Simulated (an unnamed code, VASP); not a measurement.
# AlAs: VASP beside the unnamed code

Wanted: the spread between two codes on one cell, functional and k mesh. The cell is taken from a series of runs on this material, whose earlier steps may have relaxed, scaled, displaced or heated it; both programs get it as it stands.

Main program and level: unnamed code; plane waves, with VASP 6.6.1 beside it; PBE.

### Step 1. Set-up

The structure is trigonal, space group R3m (No. 160). Conventional cell: a = 4.131 Å, b = 4.131 Å, c = 9.828 Å, α = 90.00°, β = 90.00°, γ = 120.00°. Nearest to Al lie 4 As at 2.48 to 2.51 Å. As has 4 Al at 2.48 to 2.51 Å nearest. Farther neighbours are not listed.

### Step 2. VASP: zone-centre phonons, PBE

Second derivatives magnify differences that forces hide, and they need a tight electronic threshold.

Lines of VASP's logs that name or quote its potential files are left out.

The input, INCAR:

```
SYSTEM = AlAs
PREC = Accurate
ENCUT = 500
EDIFF = 1E-08
NELM = 120
ISMEAR = 0
SIGMA = 0.01
LREAL = .FALSE.
ALGO = Normal
GGA = PE
NBANDS = 10
LORBIT = 11
LWAVE = .FALSE.
LCHARG = .FALSE.
ISIF = 2
IBRION = 8
LEPSILON = .TRUE.
LASPH = .TRUE.
GGA_COMPAT = .FALSE.
EFERMI = MIDGAP
KPAR = 2
```

The input, POSCAR:

```
AlAs
1.0
   -0.0560580797      2.8652415867      2.8652415867
    2.8652415867     -0.0560580797      2.8652415867
    2.8652415867      2.8652415867     -0.0560580797
Al As
1 1
Direct
    0.0013182744      0.0013182744      0.0013182744
    0.7486817256      0.7486817256      0.7486817256
```

The input, KPOINTS:

```
Automatic mesh
0
Gamma
12 12 12
0 0 0
```

Potentials, in the order of the species: Al and As (PBE family, release 64).

Launch:

```sh
mpirun -np 2 vasp_std
```

Numbers of over 12 decimals in the logs are rounded to 6 here.

The log of the run:

```text
[banner, memory and clock lines left out]
running    2 mpi-ranks, on    1 nodes
 distrk:  each k-point on    1 cores,    2 groups
 distr:  one band on    1 cores,    1 groups

 POSCAR found type information on POSCAR AlAs
 POSCAR found :  2 types and       2 ions
 LDA part: xc-table for (Slater+PW92), standard interpolation
 POSCAR, INCAR and KPOINTS ok, starting setup
 FFT: planning ... GRIDC
 FFT: planning ... GRID_SOFT
 FFT: planning ... GRID
 WAVECAR not read
 entering main loop
       N       E                     dE             d eps       ncg     rms          rms(c)
DAV:   1     0.131915699524E+02    0.13192E+02   -0.29073E+03  3820   0.575E+02
DAV:   2    -0.863180154437E+01   -0.21823E+02   -0.20929E+02  4856   0.870E+01
DAV:   3    -0.957653165889E+01   -0.94473E+00   -0.94316E+00  4686   0.188E+01
DAV:   4    -0.958406308755E+01   -0.75314E-02   -0.75309E-02  4522   0.195E+00
DAV:   5    -0.958419703970E+01   -0.13395E-03   -0.13395E-03  4482   0.251E-01    0.304E+00
DAV:   6    -0.940101382849E+01    0.18318E+00   -0.37160E-01  4038   0.231E+00    0.175E+00
DAV:   7    -0.937300170089E+01    0.28012E-01   -0.16061E-01  4434   0.167E+00    0.662E-01
DAV:   8    -0.937362013629E+01   -0.61844E-03   -0.11527E-02  4038   0.529E-01    0.113E-01
DAV:   9    -0.937373406355E+01   -0.11393E-03   -0.46355E-04  4490   0.129E-01    0.652E-02
DAV:  10    -0.937388894426E+01   -0.15488E-03   -0.23299E-04  4192   0.868E-02    0.925E-03
DAV:  11    -0.937389108334E+01   -0.21391E-05   -0.24555E-05  4744   0.214E-02    0.651E-03
DAV:  12    -0.937389135383E+01   -0.27050E-06   -0.19408E-06  4188   0.798E-03    0.235E-03
DAV:  13    -0.937389155513E+01   -0.20130E-06   -0.24508E-07  4334   0.273E-03    0.146E-03
DAV:  14    -0.937389157754E+01   -0.22412E-07   -0.18418E-08  4262   0.797E-04    0.527E-04
DAV:  15    -0.937389158027E+01   -0.27244E-08   -0.14206E-09  2258   0.242E-04
   1 F= -.93738916E+01 E0= -.93738916E+01  d E =0.000000E+00
 Linear response reoptimize wavefunctions to high precision
DAV:   1    -0.937389158480E+01   -0.45279E-08   -0.42970E-10  3964   0.126E-04
DAV:   2    -0.937389158479E+01    0.48885E-11   -0.16377E-11  2064   0.275E-05
 Linear response G [H, r] |phi>, progress :
  Direction:   1
       N       E                     dE             d eps       ncg     rms
RMM:   1    -0.411436310603E+02   -0.41144E+02    0.60021E+01  9698   0.442E+01
RMM:   2    -0.331552048831E+02    0.79884E+01   -0.35437E+00  6238   0.113E+01
RMM:   3    -0.331632579295E+02   -0.80530E-02   -0.73109E-02  6338   0.163E+00
RMM:   4    -0.331636077289E+02   -0.34980E-03   -0.15645E-03  6713   0.282E-01
RMM:   5    -0.331636428380E+02   -0.35109E-04   -0.69035E-05  6661   0.595E-02
RMM:   6    -0.331636422232E+02    0.61483E-06    0.24317E-05  6878   0.140E-02
RMM:   7    -0.331636450829E+02   -0.28597E-05    0.21805E-06  6868   0.348E-03
RMM:   8    -0.331636452145E+02   -0.13160E-06    0.46372E-06  7106   0.933E-04
RMM:   9    -0.331636454545E+02   -0.24005E-06    0.31215E-06  6771   0.283E-04
RMM:  10    -0.331636452346E+02    0.21997E-06   -0.13952E-06  5381   0.113E-04
RMM:  11    -0.331636451649E+02    0.69688E-07   -0.10602E-07  3817   0.759E-05
RMM:  12    -0.331636451697E+02   -0.48284E-08   -0.66941E-07  3142   0.725E-05
RMM:  13    -0.331636451732E+02   -0.35181E-08    0.82347E-07  2552   0.722E-05
RMM:  14    -0.331636451721E+02    0.11069E-08    0.45668E-07  2182   0.720E-05
 Linear response G [H, r] |phi>, progress :
  Direction:   2
       N       E                     dE             d eps       ncg     rms
RMM:   1    -0.469389745875E+02   -0.46939E+02   -0.16321E+01  9807   0.437E+01
RMM:   2    -0.378797893992E+02    0.90592E+01   -0.31313E+00  6222   0.111E+01
RMM:   3    -0.378982651174E+02   -0.18476E-01   -0.58890E-02  6401   0.157E+00
RMM:   4    -0.378987005785E+02   -0.43546E-03   -0.12447E-03  6825   0.274E-01
RMM:   5    -0.378987493246E+02   -0.48746E-04   -0.60441E-05  6737   0.581E-02
RMM:   6    -0.378987484948E+02    0.82988E-06    0.26416E-05  7006   0.133E-02
RMM:   7    -0.378987514001E+02   -0.29053E-05    0.19841E-06  6916   0.329E-03
RMM:   8    -0.378987510498E+02    0.35026E-06    0.95093E-06  7252   0.864E-04
RMM:   9    -0.378987513277E+02   -0.27789E-06    0.73035E-06  6946   0.268E-04
RMM:  10    -0.378987515143E+02   -0.18657E-06    0.27266E-06  5327   0.113E-04
RMM:  11    -0.378987515641E+02   -0.49797E-07    0.12036E-06  3890   0.823E-05
RMM:  12    -0.378987515835E+02   -0.19423E-07    0.24267E-07  3218   0.793E-05
RMM:  13    -0.378987515859E+02   -0.24423E-08    0.97589E-07  2530   0.790E-05
RMM:  14    -0.378987515869E+02   -0.10135E-08    0.99073E-07  2280   0.789E-05
 Linear response G [H, r] |phi>, progress :
  Direction:   3
       N       E                     dE             d eps       ncg     rms
RMM:   1    -0.286593997162E+02   -0.28659E+02    0.16417E+02  9575   0.427E+01
RMM:   2    -0.255263588776E+02    0.31330E+01   -0.30835E+00  6240   0.104E+01
[...]
RMM:   8    -0.255355693659E+02   -0.80096E-08   -0.79150E-07  7240   0.952E-04
RMM:   9    -0.255355693791E+02   -0.13205E-07   -0.77228E-08  6828   0.293E-04
RMM:  10    -0.255355693195E+02    0.59608E-07   -0.11081E-06  5594   0.124E-04
RMM:  11    -0.255355693239E+02   -0.43462E-08   -0.61154E-07  4212   0.824E-05
[...]
RMM:   4    -0.128725019943E+01   -0.65197E-01   -0.40879E-02 15670   0.987E-01    0.173E-01
RMM:   5    -0.131339228028E+01   -0.26142E-01   -0.16155E-03 15754   0.248E-01    0.275E-02
RMM:   6    -0.131438556111E+01   -0.99328E-03   -0.64454E-05 16470   0.412E-02    0.165E-02
RMM:   7    -0.131577137167E+01   -0.13858E-02   -0.29097E-05 15676   0.308E-02    0.183E-03
RMM:   8    -0.131584902498E+01   -0.77653E-04   -0.16344E-06 16892   0.469E-03    0.729E-04
RMM:   9    -0.131583868544E+01    0.10340E-04   -0.26261E-07 16409   0.176E-03    0.276E-04
RMM:  10    -0.131584479184E+01   -0.61064E-05   -0.16318E-07 16745   0.701E-04    0.370E-05
RMM:  11    -0.131584042423E+01    0.43676E-05    0.33580E-08 16129   0.116E-04    0.189E-05
RMM:  12    -0.131584140749E+01   -0.98326E-06   -0.31672E-08 11086   0.478E-05    0.483E-06
 change of polarisation eV/A/(eV/A) component  1 :     2.372     0.448    -0.496
 dielectric tensor                  component  1 :     9.863     1.674    -1.853
 Linear response to external field, progress :
  Direction:   2
       N       E                     dE             d eps       ncg     rms          rms(c)
RMM:   1    -0.122084356660E+01   -0.12208E+01   -0.53303E+00 22025   0.332E+00
RMM:   2    -0.126123651027E+01   -0.40393E-01   -0.14203E-02 15636   0.608E-01    0.153E+00
RMM:   3    -0.122205167116E+01    0.39185E-01   -0.35578E-02 15648   0.860E-01    0.876E-01
RMM:   4    -0.128724964491E+01   -0.65198E-01   -0.40883E-02 15674   0.987E-01    0.173E-01
RMM:   5    -0.131338831033E+01   -0.26139E-01   -0.16155E-03 15753   0.248E-01    0.275E-02
RMM:   6    -0.131438565391E+01   -0.99734E-03   -0.64528E-05 16477   0.412E-02    0.165E-02
RMM:   7    -0.131577015071E+01   -0.13845E-02   -0.28939E-05 15671   0.308E-02    0.183E-03
RMM:   8    -0.131584897865E+01   -0.78828E-04   -0.15721E-06 16921   0.471E-03    0.729E-04
RMM:   9    -0.131583855820E+01    0.10420E-04   -0.10403E-07 16412   0.176E-03    0.277E-04
RMM:  10    -0.131584471008E+01   -0.61519E-05    0.64484E-08 16701   0.703E-04    0.369E-05
RMM:  11    -0.131584029457E+01    0.44155E-05   -0.17697E-08 16182   0.116E-04    0.188E-05
RMM:  12    -0.131584129073E+01   -0.99616E-06    0.56203E-08 11062   0.477E-05    0.481E-06
 change of polarisation eV/A/(eV/A) component  2 :     0.257     2.372    -0.306
 dielectric tensor                  component  2 :     0.961     9.863    -1.142
 Linear response to external field, progress :
  Direction:   3
       N       E                     dE             d eps       ncg     rms          rms(c)
RMM:   1    -0.122211286036E+01   -0.12221E+01   -0.53430E+00 21984   0.332E+00
RMM:   2    -0.126123238963E+01   -0.39120E-01   -0.14211E-02 15619   0.607E-01    0.153E+00
RMM:   3    -0.122205299786E+01    0.39179E-01   -0.35586E-02 15641   0.860E-01    0.876E-01
RMM:   4    -0.128725234715E+01   -0.65199E-01   -0.40896E-02 15660   0.987E-01    0.173E-01
RMM:   5    -0.131339239505E+01   -0.26140E-01   -0.16147E-03 15752   0.248E-01    0.275E-02
RMM:   6    -0.131438706785E+01   -0.99467E-03   -0.64753E-05 16461   0.412E-02    0.165E-02
RMM:   7    -0.131577222808E+01   -0.13852E-02   -0.28958E-05 15671   0.308E-02    0.183E-03
RMM:   8    -0.131585006521E+01   -0.77837E-04   -0.16211E-06 16915   0.469E-03    0.729E-04
RMM:   9    -0.131583968640E+01    0.10379E-04   -0.19483E-07 16414   0.176E-03    0.276E-04
RMM:  10    -0.131584578741E+01   -0.61010E-05   -0.11519E-07 16707   0.701E-04    0.370E-05
RMM:  11    -0.131584142113E+01    0.43663E-05   -0.47135E-08 16131   0.116E-04    0.189E-05
RMM:  12    -0.131584240412E+01   -0.98298E-06    0.78036E-08 11076   0.476E-05    0.483E-06
 change of polarisation eV/A/(eV/A) component  3 :     0.448    -0.496     2.372
 dielectric tensor                  component  3 :     1.673    -1.853     9.863
 Linear response DOF=           2
 Linear response progress:
  Degree of freedom:   1/  2
       N       E                     dE             d eps       ncg     rms          rms(c)
RMM:   1    -0.699688264314E-02   -0.69969E-02    0.16136E-03 23391   0.536E-01
RMM:   2    -0.589306290416E-02    0.11038E-02   -0.48885E-04 14755   0.140E-01    0.442E-02
RMM:   3    -0.581858402804E-02    0.74479E-04   -0.16248E-05 15677   0.313E-02    0.281E-02
RMM:   4    -0.573967987435E-02    0.78904E-04   -0.59500E-06 14998   0.307E-02    0.198E-03
RMM:   5    -0.573167111155E-02    0.80088E-05    0.18973E-07 16204   0.375E-03    0.106E-03
RMM:   6    -0.572643956806E-02    0.52315E-05    0.26158E-08 15805   0.164E-03    0.380E-04
RMM:   7    -0.572570608553E-02    0.73348E-06    0.13878E-07 16123   0.536E-04    0.133E-04
RMM:   8    -0.572568061333E-02    0.25472E-07    0.90341E-08 16116   0.202E-04    0.278E-05
RMM:   9    -0.572565664801E-02    0.23965E-07    0.71452E-08 16590   0.510E-05    0.917E-06
RMM:  10    -0.572565319820E-02    0.34498E-08    0.57803E-08 16657   0.167E-05    0.177E-06
 first order change of Fermi-energy   0.71349E+00
 force on displaced ion       1 direction 1 :  -8.167  -0.158  -0.158
 Born effective charge ion    1 direction 1 :   2.170  -0.039  -0.039
 Linear response progress:
  Degree of freedom:   2/  2
       N       E                     dE             d eps       ncg     rms          rms(c)
RMM:   1    -0.446281128663E-01   -0.44628E-01    0.88121E-02 22024   0.116E+00
RMM:   2    -0.447589409084E-01   -0.13083E-03   -0.81771E-04 15203   0.193E-01    0.816E-02
RMM:   3    -0.449429051636E-01   -0.18396E-03   -0.47819E-05 15742   0.398E-02    0.475E-02
RMM:   4    -0.453635130557E-01   -0.42061E-03   -0.41917E-05 15489   0.371E-02    0.583E-03
RMM:   5    -0.453600486083E-01    0.34644E-05   -0.27654E-07 16221   0.721E-03    0.214E-03
RMM:   6    -0.453524261442E-01    0.76225E-05   -0.59794E-08 16741   0.109E-03    0.118E-03
RMM:   7    -0.453492132186E-01    0.32129E-05   -0.11278E-07 15924   0.888E-04    0.978E-05
RMM:   8    -0.453493365038E-01   -0.12329E-06   -0.47690E-08 16715   0.197E-04    0.571E-05
RMM:   9    -0.453494033596E-01   -0.66856E-07   -0.44514E-08 16560   0.636E-05    0.251E-05
RMM:  10    -0.453495062352E-01   -0.10288E-06   -0.55002E-08 16827   0.266E-05    0.376E-06
RMM:  11    -0.453495090811E-01   -0.28459E-08   -0.40773E-08 17439   0.608E-06    0.235E-06
 first order change of Fermi-energy  -0.71318E+00
 force on displaced ion       2 direction 1 :  -8.169  -0.158  -0.158
 Born effective charge ion    2 direction 1 :  -2.178   0.039   0.039
 Born effective charges drift removed
 Linear response finished
```

OUTCAR, selected parts (step 2):

```text
ion  position               nearest neighbor table
   1  0.001  0.001  0.001-   2 2.48   2 2.51   2 2.51   2 2.51
   2  0.749  0.749  0.749-   1 2.48   1 2.51   1 2.51   1 2.51

  LATTYP: Found a trigonal (rhomboedric) cell.
 ALAT       =     4.0524512593
 COS(alpha) =     0.4803431959

 Subroutine GETGRP returns: Found  6 space group operations
 (whereof  6 operations were pure point group operations)

The static configuration has the point symmetry C_3v.

 Found    189 irreducible k-points:

   k-points           NKPTS =    189   k-points in BZ     NKDIM =    189   number of bands    NBANDS=     10

   dimension x,y,z NGX =    30 NGY =   30 NGZ =   30
   dimension x,y,z NGXF=    60 NGYF=   60 NGZF=   60

   ENCUT  =  500.0 eV  36.75 Ry    6.06 a.u.   7.39  7.39  7.39*2*pi/ulx,y,z

   NELECT =       8.0000    total number of electrons

 k-points in reciprocal lattice and weights: Automatic mesh
   0.00000000  0.00000000  0.00000000       0.001
   0.08333333  0.00000000  0.00000000       0.003
   0.16666667  0.00000000 -0.00000000       0.003
   0.25000000  0.00000000  0.00000000       0.003
   0.33333333  0.00000000  0.00000000       0.003
   0.41666667  0.00000000  0.00000000       0.003
   0.50000000  0.00000000  0.00000000       0.002
   0.08333333  0.08333333 -0.00000000       0.003
   0.16666667  0.08333333  0.00000000       0.007
[...]
-0.41666667  0.50000000  0.41666667       0.003
   0.50000000  0.50000000  0.50000000       0.001

 average (electrostatic) potential at core
       1 -76.8277       2 -50.1405

  Total       -0.5276963     -0.5276963     -0.5276963      0.2872825      0.2872825      0.2872825
  in kB      -17.4590483    -17.4590483    -17.4590483      9.5048592      9.5048592      9.5048592
  external PRESSURE =     -17.4590483 kB  Pullay stress =       0.0000000 kB

  energy-cutoff  :      500.00
  volume of cell :       48.43
      direct lattice vectors                 reciprocal lattice vectors
    -0.056058080  2.865241587  2.865241587    -0.169465826  0.172847566  0.172847566
     2.865241587 -0.056058080  2.865241587     0.172847566 -0.169465826  0.172847566
     2.865241587  2.865241587 -0.056058080     0.172847566  0.172847566 -0.169465826

 POSITION                                       TOTAL-FORCE (eV/Angst)
 -----------------------------------------------------------------------------------
      0.00748      0.00748      0.00748         0.001476      0.001476      0.001476
      4.24834      4.24834      4.24834        -0.001476     -0.001476     -0.001476
 -----------------------------------------------------------------------------------
    total drift:                               -0.000007     -0.000007     -0.000007

 MACROSCOPIC STATIC DIELECTRIC TENSOR (including local field effects in DFT)
 ------------------------------------------------------
           9.862767    -0.090079    -0.090079
          -0.090079     9.862767    -0.090079
          -0.090079    -0.090079     9.862767
 ------------------------------------------------------

 PIEZOELECTRIC TENSOR (including local field effects)  for field in x, y, z        (C/m^2)
          XX          YY          ZZ          XY          YZ          ZX
  --------------------------------------------------------------------------------
  x     0.02244    -0.02908    -0.02908    -0.00820     0.68281    -0.00820
  y    -0.02908     0.02244    -0.02908    -0.00820    -0.00820     0.68281
  z    -0.02908    -0.02908     0.02244     0.68281    -0.00820    -0.00820

 BORN EFFECTIVE CHARGES (including local field effects) (in |e|, cummulative output)
 ---------------------------------------------------------------------------------
 ion    1
    1     2.17400    -0.03859    -0.03859
    2    -0.03859     2.17400    -0.03859
    3    -0.03859    -0.03859     2.17400
 ion    2
    1    -2.17400     0.03859     0.03859
    2     0.03859    -2.17400     0.03859
    3     0.03859     0.03859    -2.17400

 Eigenvectors and eigenvalues of the dynamical matrix
 ----------------------------------------------------

   1 f  =   10.223928 THz    64.238835 2PiTHz  341.033532 cm-1    42.282750 meV
             X         Y         Z           dx          dy          dz
      0.007480  0.007480  0.007480    -0.495048   -0.495048   -0.495048
      4.248338  4.248338  4.248338     0.297088    0.297088    0.297088

   2 f  =    9.933716 THz    62.415378 2PiTHz  331.353097 cm-1    41.082530 meV
             X         Y         Z           dx          dy          dz
      0.007480  0.007480  0.007480    -0.209154    0.683183   -0.474030
      4.248338  4.248338  4.248338     0.125526   -0.410021    0.284495

   3 f  =    9.933716 THz    62.415378 2PiTHz  331.353097 cm-1    41.082530 meV
             X         Y         Z           dx          dy          dz
      0.007480  0.007480  0.007480     0.668117   -0.152926   -0.515191
      4.248338  4.248338  4.248338    -0.400979    0.091781    0.309198

   4 f/i=    0.000138 THz     0.000866 2PiTHz    0.004599 cm-1     0.000570 meV
             X         Y         Z           dx          dy          dz
      0.007480  0.007480  0.007480    -0.297088   -0.297088   -0.297088
      4.248338  4.248338  4.248338    -0.495048   -0.495048   -0.495048

   5 f/i=    0.000452 THz     0.002842 2PiTHz    0.015087 cm-1     0.001871 meV
             X         Y         Z           dx          dy          dz
      0.007480  0.007480  0.007480    -0.404140    0.301614    0.102525
      4.248338  4.248338  4.248338    -0.673383    0.502554    0.170829

   6 f/i=    0.000452 THz     0.002842 2PiTHz    0.015087 cm-1     0.001871 meV
             X         Y         Z           dx          dy          dz
      0.007480  0.007480  0.007480     0.114944    0.292523   -0.407467
      4.248338  4.248338  4.248338     0.191522    0.487406   -0.678928

 MACROSCOPIC STATIC DIELECTRIC TENSOR IONIC CONTRIBUTION
 ------------------------------------------------------
           2.168042    -0.115823    -0.115823
          -0.115823     2.168042    -0.115823
          -0.115823    -0.115823     2.168042
 ------------------------------------------------------

 ELASTIC MODULI CONTR FROM IONIC RELAXATION (kBar)
 Direction    XX          YY          ZZ          XY          YZ          ZX
 --------------------------------------------------------------------------------
 XX          -2.1180     -1.8945     -1.8945     -8.9415    -14.3721     -9.2411
 YY          -1.8945     -2.1180     -1.8945     -9.2411     -8.9415    -14.3721
 ZZ          -1.8945     -1.8945     -2.1180    -14.3721     -9.2411     -8.9415
 XY          -8.9415     -9.2411    -14.3721   -143.2137    -18.0997    -18.0997
 YZ         -14.3721     -8.9415     -9.2411    -18.0997   -143.2137    -18.0997
 ZX          -9.2411    -14.3721     -8.9415    -18.0997    -18.0997   -143.2137
 --------------------------------------------------------------------------------

 PIEZOELECTRIC TENSOR IONIC CONTR  for field in x, y, z        (C/m^2)
          XX          YY          ZZ          XY          YZ          ZX
  --------------------------------------------------------------------------------
  x    -0.04772    -0.02646    -0.02646    -0.00316    -0.51980    -0.03166
  y    -0.02646    -0.04772    -0.02646    -0.03166    -0.00316    -0.51980
  z    -0.02646    -0.02646    -0.04772    -0.51980    -0.03166    -0.00316
```

The gap is read on the k-mesh alone, so it is an upper bound where the band edges lie off the mesh. Energies printed during the response cycles are not total energies of the cell. The dielectric response converges more slowly with the mesh than energies do, so tensor and charges may still move on a finer one.

[end of part 1 of 2]

[Lines on the potential files, build, host, timing and source positions are cut from VASP's logs without a mark.]

[Logs are printed without paths, hosts, clocks, repeated set-up lines and the standing remarks that a program may print on its own settings, such as how far it seeks lower states.]

[Hosts, paths, dates, database ids (printed as entryN), source tags and the programs' standing remarks are cut or masked in the printed files.]

[VASP runs that did not converge can be left out without a line of their own.]
